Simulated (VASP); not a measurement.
# A VASP study of Au (Gold) (LDA): structure first, properties next

What structure and properties does LDA give Au (Gold), and how near are they to the measured ones? The steps: relaxing cell and atoms (LDA), single point with fields (LDA), bands along the symmetry lines (LDA), total and projected DOS (LDA), volume scan with LDA, fit for LDA, elastic tensor by finite strains (LDA), core-level energies (LDA), bands along the symmetry lines (LDA + SOC) and ionic relaxation at fixed cell (LDA), changed input. Left out of this account: 1 further run (phonons: it ended without a result to show). The start is a cell from a database of measured crystal structures.

Calculated with VASP 6.6.1; LDA; plane waves and PAW (Au), in the first sound run; inputs show where later runs differ.

**Measured values to reproduce.**

For Au, fcc (bulk gold, literature value, 298 K), “Mechanisms for carbon adsorption on Au(110)-(2*1): A work function analysis” (2018, arxiv:1805.06931) quotes earlier work: lattice constant a (cubic lattice constant) 4.078 Å [Literature room-temperature value quoted in the computational methods part; includes …].

“Exploring toroidal anvil profiles for larger sample volumes above 4 Mbar” (2024, pmc:11102561) quotes from earlier work for Au, fcc (earlier literature value): bulk modulus (ambient isothermal K0) 167 GPa [Literature ultrasonic value used as fixed fit input; rounded, table lists 166.7 GPa].

The database entry behind the starting cell differs from later determinations by our own check (about 0.15 % short), so it need not match the best structure at ambient conditions.

## Step 1: The structure

Before any relaxation, the start is as follows. The structure is cubic, space group Fm-3m (No. 225). The conventional cell has a = 4.072 Å, b = 4.072 Å, c = 4.072 Å, α = 90.00°, β = 90.00°, γ = 90.00°. Nearest to Au lie 12 Au at 2.88 Å.

## Step 2: Relaxing cell and atoms (LDA)

Properties are meant for the cell that this level of theory prefers, so cell and atoms are relaxed first (ISIF = 3) until forces and stress are small; EDIFFG sets the threshold. LDA, the lowest rung, knows the local density alone.

Contents of INCAR:

```
SYSTEM = Au
PREC = Accurate
ENCUT = 400
EDIFF = 1E-06
NELM = 100
ISMEAR = 1
SIGMA = 0.2
LREAL = .FALSE.
ALGO = Normal
GGA = CA
NBANDS = 11
LASPH = .TRUE.
LORBIT = 11
LWAVE = .FALSE.
LCHARG = .FALSE.
KPAR = 2
IBRION = 2
NSW = 60
ISIF = 3
EDIFFG = -0.01
```

Contents of POSCAR:

```
Au
1.0
    0.0000000000      2.0360000000      2.0360000000
    2.0360000000      0.0000000000      2.0360000000
    2.0360000000      2.0360000000      0.0000000000
Au
1
Direct
    0.0000000000      0.0000000000      0.0000000000
```

Contents of KPOINTS:

```
Automatic mesh
0
Gamma
8 8 8
0 0 0
```

PAW data sets: Au (LDA family, release 64).

On the command line:

```console
$ mpirun -np 2 vasp_std
```

The log of the run:

```text
[banner, memory and clock lines left out]
running    2 mpi-ranks, on    1 nodes
 distrk:  each k-point on    1 cores,    2 groups
 distr:  one band on    1 cores,    1 groups

 POSCAR found type information on POSCAR Au
 POSCAR found :  1 types and       1 ions
 LDA part: xc-table for (Slater(with rela. corr.)+CA(PZ))
 , standard interpolation
 POSCAR, INCAR and KPOINTS ok, starting setup
 FFT: planning ... GRIDC
 FFT: planning ... GRID_SOFT
 FFT: planning ... GRID
 WAVECAR not read
 entering main loop
       N       E                     dE             d eps       ncg     rms          rms(c)
DAV:   1     0.399855781203E+02    0.39986E+02   -0.47630E+03   686   0.704E+02
DAV:   2    -0.421187484167E+01   -0.44197E+02   -0.42192E+02   710   0.173E+02
DAV:   3    -0.472215245187E+01   -0.51028E+00   -0.50992E+00   728   0.182E+01
DAV:   4    -0.472368215445E+01   -0.15297E-02   -0.15297E-02   710   0.118E+00
DAV:   5    -0.472369284669E+01   -0.10692E-04   -0.10692E-04   731   0.948E-02    0.100E+01
DAV:   6    -0.442800672248E+01    0.29569E+00   -0.86378E-01   677   0.776E+00    0.622E+00
DAV:   7    -0.440570969696E+01    0.22297E-01   -0.66832E-02   716   0.210E+00    0.290E+00
DAV:   8    -0.440238455160E+01    0.33251E-02   -0.15992E-03   674   0.424E-01    0.237E-01
DAV:   9    -0.440238514564E+01   -0.59404E-06   -0.96439E-06   725   0.254E-02
   1 F= -.44023851E+01 E0= -.44023648E+01  d E =-.440239E+01
 curvature:   0.00 expect dE= 0.000E+00 dE for cont linesearch  0.000E+00
 trial: gam= 0.00000 g(F)=  0.301E-63 g(S)=  0.541E-02 ort = 0.000E+00 (trialstep = 0.100E+01)
 search vector abs. value=  0.541E-02
 bond charge predicted
       N       E                     dE             d eps       ncg     rms          rms(c)
DAV:   1    -0.449625777236E+01   -0.93873E-01   -0.17971E+00   650   0.131E+01    0.188E+00
DAV:   2    -0.440386776679E+01    0.92390E-01   -0.27859E-01   656   0.442E+00    0.731E-01
DAV:   3    -0.439979757532E+01    0.40702E-02   -0.16844E-02   704   0.106E+00    0.513E-01
DAV:   4    -0.439979107540E+01    0.64999E-05   -0.80561E-04   665   0.185E-01    0.646E-02
DAV:   5    -0.439978022151E+01    0.10854E-04   -0.13006E-05   695   0.312E-02    0.325E-03
DAV:   6    -0.439978179939E+01   -0.15779E-05   -0.26255E-07   498   0.324E-03    0.663E-04
DAV:   7    -0.439978188253E+01   -0.83137E-07   -0.34197E-08   346   0.128E-03
   2 F= -.43997819E+01 E0= -.43997922E+01  d E =0.260326E-02
 trial-energy change:    0.002603  1 .order    0.002691   -0.005407    0.010789
 step:   0.3411(harm=  0.3339)  dis= 0.00000  next Energy=    -4.403311 (dE=-0.926E-03)
 bond charge predicted
       N       E                     dE             d eps       ncg     rms          rms(c)
DAV:   1    -0.444488807037E+01   -0.45106E-01   -0.78298E-01   650   0.869E+00    0.121E+00
DAV:   2    -0.440517301807E+01    0.39715E-01   -0.11924E-01   656   0.291E+00    0.567E-01
DAV:   3    -0.440332879225E+01    0.18442E-02   -0.75733E-03   692   0.713E-01    0.398E-01
DAV:   4    -0.440330412144E+01    0.24671E-04   -0.26006E-04   662   0.112E-01    0.173E-02
DAV:   5    -0.440330647118E+01   -0.23497E-05   -0.71997E-06   749   0.199E-02    0.173E-03
DAV:   6    -0.440330707294E+01   -0.60176E-06   -0.24158E-07   379   0.341E-03
   3 F= -.44033071E+01 E0= -.44032980E+01  d E =-.921927E-03
 curvature:  -0.17 expect dE=-0.447E-08 dE for cont linesearch -0.447E-08
 trial: gam=-0.00222 g(F)=  0.521E-71 g(S)=  0.268E-07 ort = 0.120E-04 (trialstep = 0.868E+00)
 search vector abs. value=  0.100E-09
 reached required accuracy - stopping structural energy minimisation
```

Run time: 2.8 s. Hardware: 2 MPI ranks of Intel Xeon 6975P-C (Granite Rapids), shared host; peak memory 0.21 GiB; 4.2 s of CPU time.

The logs omit lines about the potential files and the build; timing stands in the text.

OUTCAR, selected parts (step 2):

```text
ion  position               nearest neighbor table
   1  0.000  0.000  0.000-

  LATTYP: Found a face centered cubic cell.
 ALAT       =     4.0720000000

 Subroutine GETGRP returns: Found 48 space group operations
 (whereof 48 operations were pure point group operations)

The static configuration has the point symmetry O_h .

 Found     29 irreducible k-points:

   k-points           NKPTS =     29   k-points in BZ     NKDIM =     29   number of bands    NBANDS=     11

   dimension x,y,z NGX =    20 NGY =   20 NGZ =   20
   dimension x,y,z NGXF=    40 NGYF=   40 NGZF=   40

   ENCUT  =  400.0 eV  29.40 Ry    5.42 a.u.   4.70  4.70  4.70*2*pi/ulx,y,z

   NELECT =      11.0000    total number of electrons

 k-points in reciprocal lattice and weights: Automatic mesh
   0.00000000  0.00000000  0.00000000       0.002
   0.12500000  0.00000000  0.00000000       0.016
   0.25000000  0.00000000  0.00000000       0.016
   0.37500000  0.00000000  0.00000000       0.016
   0.50000000  0.00000000  0.00000000       0.008
   0.12500000  0.12500000  0.00000000       0.012
   0.25000000  0.12500000  0.00000000       0.047
   0.37500000  0.12500000  0.00000000       0.047
   0.50000000  0.12500000  0.00000000       0.047
[...]
-0.37500000  0.50000000  0.12500000       0.023
  -0.25000000  0.50000000  0.25000000       0.012

 average (electrostatic) potential at core
       1 -64.0215

 E-fermi :   9.5849

 k-point     1 :       0.0000    0.0000    0.0000
  band No.  band energies     occupation
    ...
      2       4.8066      2.00000
      3       4.8066      2.00000
      4       4.8066      2.00000
      5       6.3995      2.00000
      6       6.3995      2.00000
      7      24.0691      0.00000
      8      28.1358      0.00000
      9      28.1358      0.00000
     10      28.1358      0.00000
     11      33.2251      0.00000

 k-point     2 :       0.1250    0.0000    0.0000
  band No.  band energies     occupation
    ...
      2       4.6466      2.00000
      3       4.9773      2.00000
      4       4.9773      2.00000
      5       6.3371      2.00000
      6       6.3371      2.00000
      7      24.5840      0.00000
      8      25.5971      0.00000
      9      28.7889      0.00000
     10      28.7889      0.00000
     11      33.2329      0.00000

 k-point     3 :       0.2500    0.0000    0.0000
  band No.  band energies     occupation
    ...
      2       4.6569      2.00000
      3       5.0991      2.00000
      4       5.0991      2.00000
      5       6.5650      2.00000
      6       6.5650      2.00000
      7      20.8835      0.00000
      8      25.1981      0.00000
      9      29.7163      0.00000
     10      29.7163      0.00000
     11      31.4554      0.00000

  Total       -0.0004302     -0.0004302     -0.0004302      0.0000000     -0.0000000      0.0000000
  in kB       -0.0412219     -0.0412219     -0.0412219      0.0000000     -0.0000000      0.0000000
  external PRESSURE =      -0.0412219 kB  Pullay stress =       0.0000000 kB

  energy-cutoff  :      400.00
  volume of cell :       16.72
      direct lattice vectors                 reciprocal lattice vectors
     0.000000000  2.029523161  2.029523161    -0.246363288  0.246363288  0.246363288
     2.029523161  0.000000000  2.029523161     0.246363288 -0.246363288  0.246363288
     2.029523161  2.029523161 -0.000000000     0.246363288  0.246363288 -0.246363288

 POSITION                                       TOTAL-FORCE (eV/Angst)
 -----------------------------------------------------------------------------------
      0.00000      0.00000      0.00000         0.000000      0.000000      0.000000
 -----------------------------------------------------------------------------------
    total drift:                                0.000000     -0.000000      0.000000

  FREE ENERGIE OF THE ION-ELECTRON SYSTEM (eV)
  ---------------------------------------------------
  free  energy   TOTEN  =        -4.4033070729 eV

  energy  without entropy=       -4.4032799993  energy(sigma->0) =       -4.40329805

 reached required accuracy - stopping structural energy minimisation

 total charge
# of ion       s       p       d       tot
------------------------------------------
    1        0.553   0.369   8.762   9.684

[... 3 further parts left out ...]
```

CONTCAR:

```
Au
   1.00000000000000
     0.0000000000000000    2.0295231611419049    2.0295231611419049
     2.0295231611419049    0.0000000000000000    2.0295231611419049
     2.0295231611419049    2.0295231611419049   -0.0000000000000000
  Au
     1
Direct
     0.0000000000000000    0.0000000000000000    0.0000000000000000
```

This run has no spin polarisation. Its electron count is odd, so without a moment it is a metal by construction. The k-mesh is coarse for a metal. The run keeps the 48 symmetry operations of its start, so it cannot find a distortion of lower symmetry.

The steps of the relaxation:

| step | energy less that of the first step (eV) | largest force (eV/Å) | pressure (GPa) | volume (Å³) |
| --- | --- | --- | --- | --- |
| 1 | 0.0000 | 0.0000 | -1.83 | 16.88 |
| 2 | 0.0026 | 0.0000 | 3.76 | 16.41 |
| 3 | -0.0009 | 0.0000 | 0.00 | 16.72 |

| conventional cell, symmetrised | before | after | change |
| --- | --- | --- | --- |
| a (Å) | 4.072 | 4.059 | -0.3 % |
| b (Å) | 4.072 | 4.059 | -0.3 % |
| c (Å) | 4.072 | 4.059 | -0.3 % |
| volume (Å³/atom) | 16.88 | 16.72 | -1.0 % |

The relaxed structure:

```xyz
1
Lattice="0.0000 2.0295 2.0295 2.0295 0.0000 2.0295 2.0295 2.0295 0.0000" Properties=species:S:1:pos:R:3 pbc="T T T"
Au    0.0000    0.0000    0.0000
```

Numbers from this step:

- electrons: 11
- bands: 11
- irreducible k-points: 29
- symmetry operations: 48
- free energy (TOTEN): -4.403 eV
- Fermi energy: 9.585 eV
- pressure: -0.004122 GPa
- metallic: yes
- SCF cycles over all ionic steps: 22

It ends with forces that vanish by symmetry and a pressure of 0.00 GPa. The volume lies -1.0 % from that of the database's start, which holds the thermal and zero-point expansion of its experiment.

(Part 1 of 5 ends here.)

[Lines on the potential files, build, host, timing and source positions are cut from VASP's logs without a mark.]

[Logs are printed without paths, hosts, clocks, repeated set-up lines and the standing remarks that a program may print on its own settings, such as how far it seeks lower states.]

[Hosts, paths, dates, database ids (printed as entryN), source tags and the programs' standing remarks are cut or masked in the printed files.]

[A measured line is paired with the nearest computed mode of its activity, which favours agreement.]

[In band tables of VASP the shares of atoms and orbitals are scaled to a sum of 1 inside the atoms' spheres.]
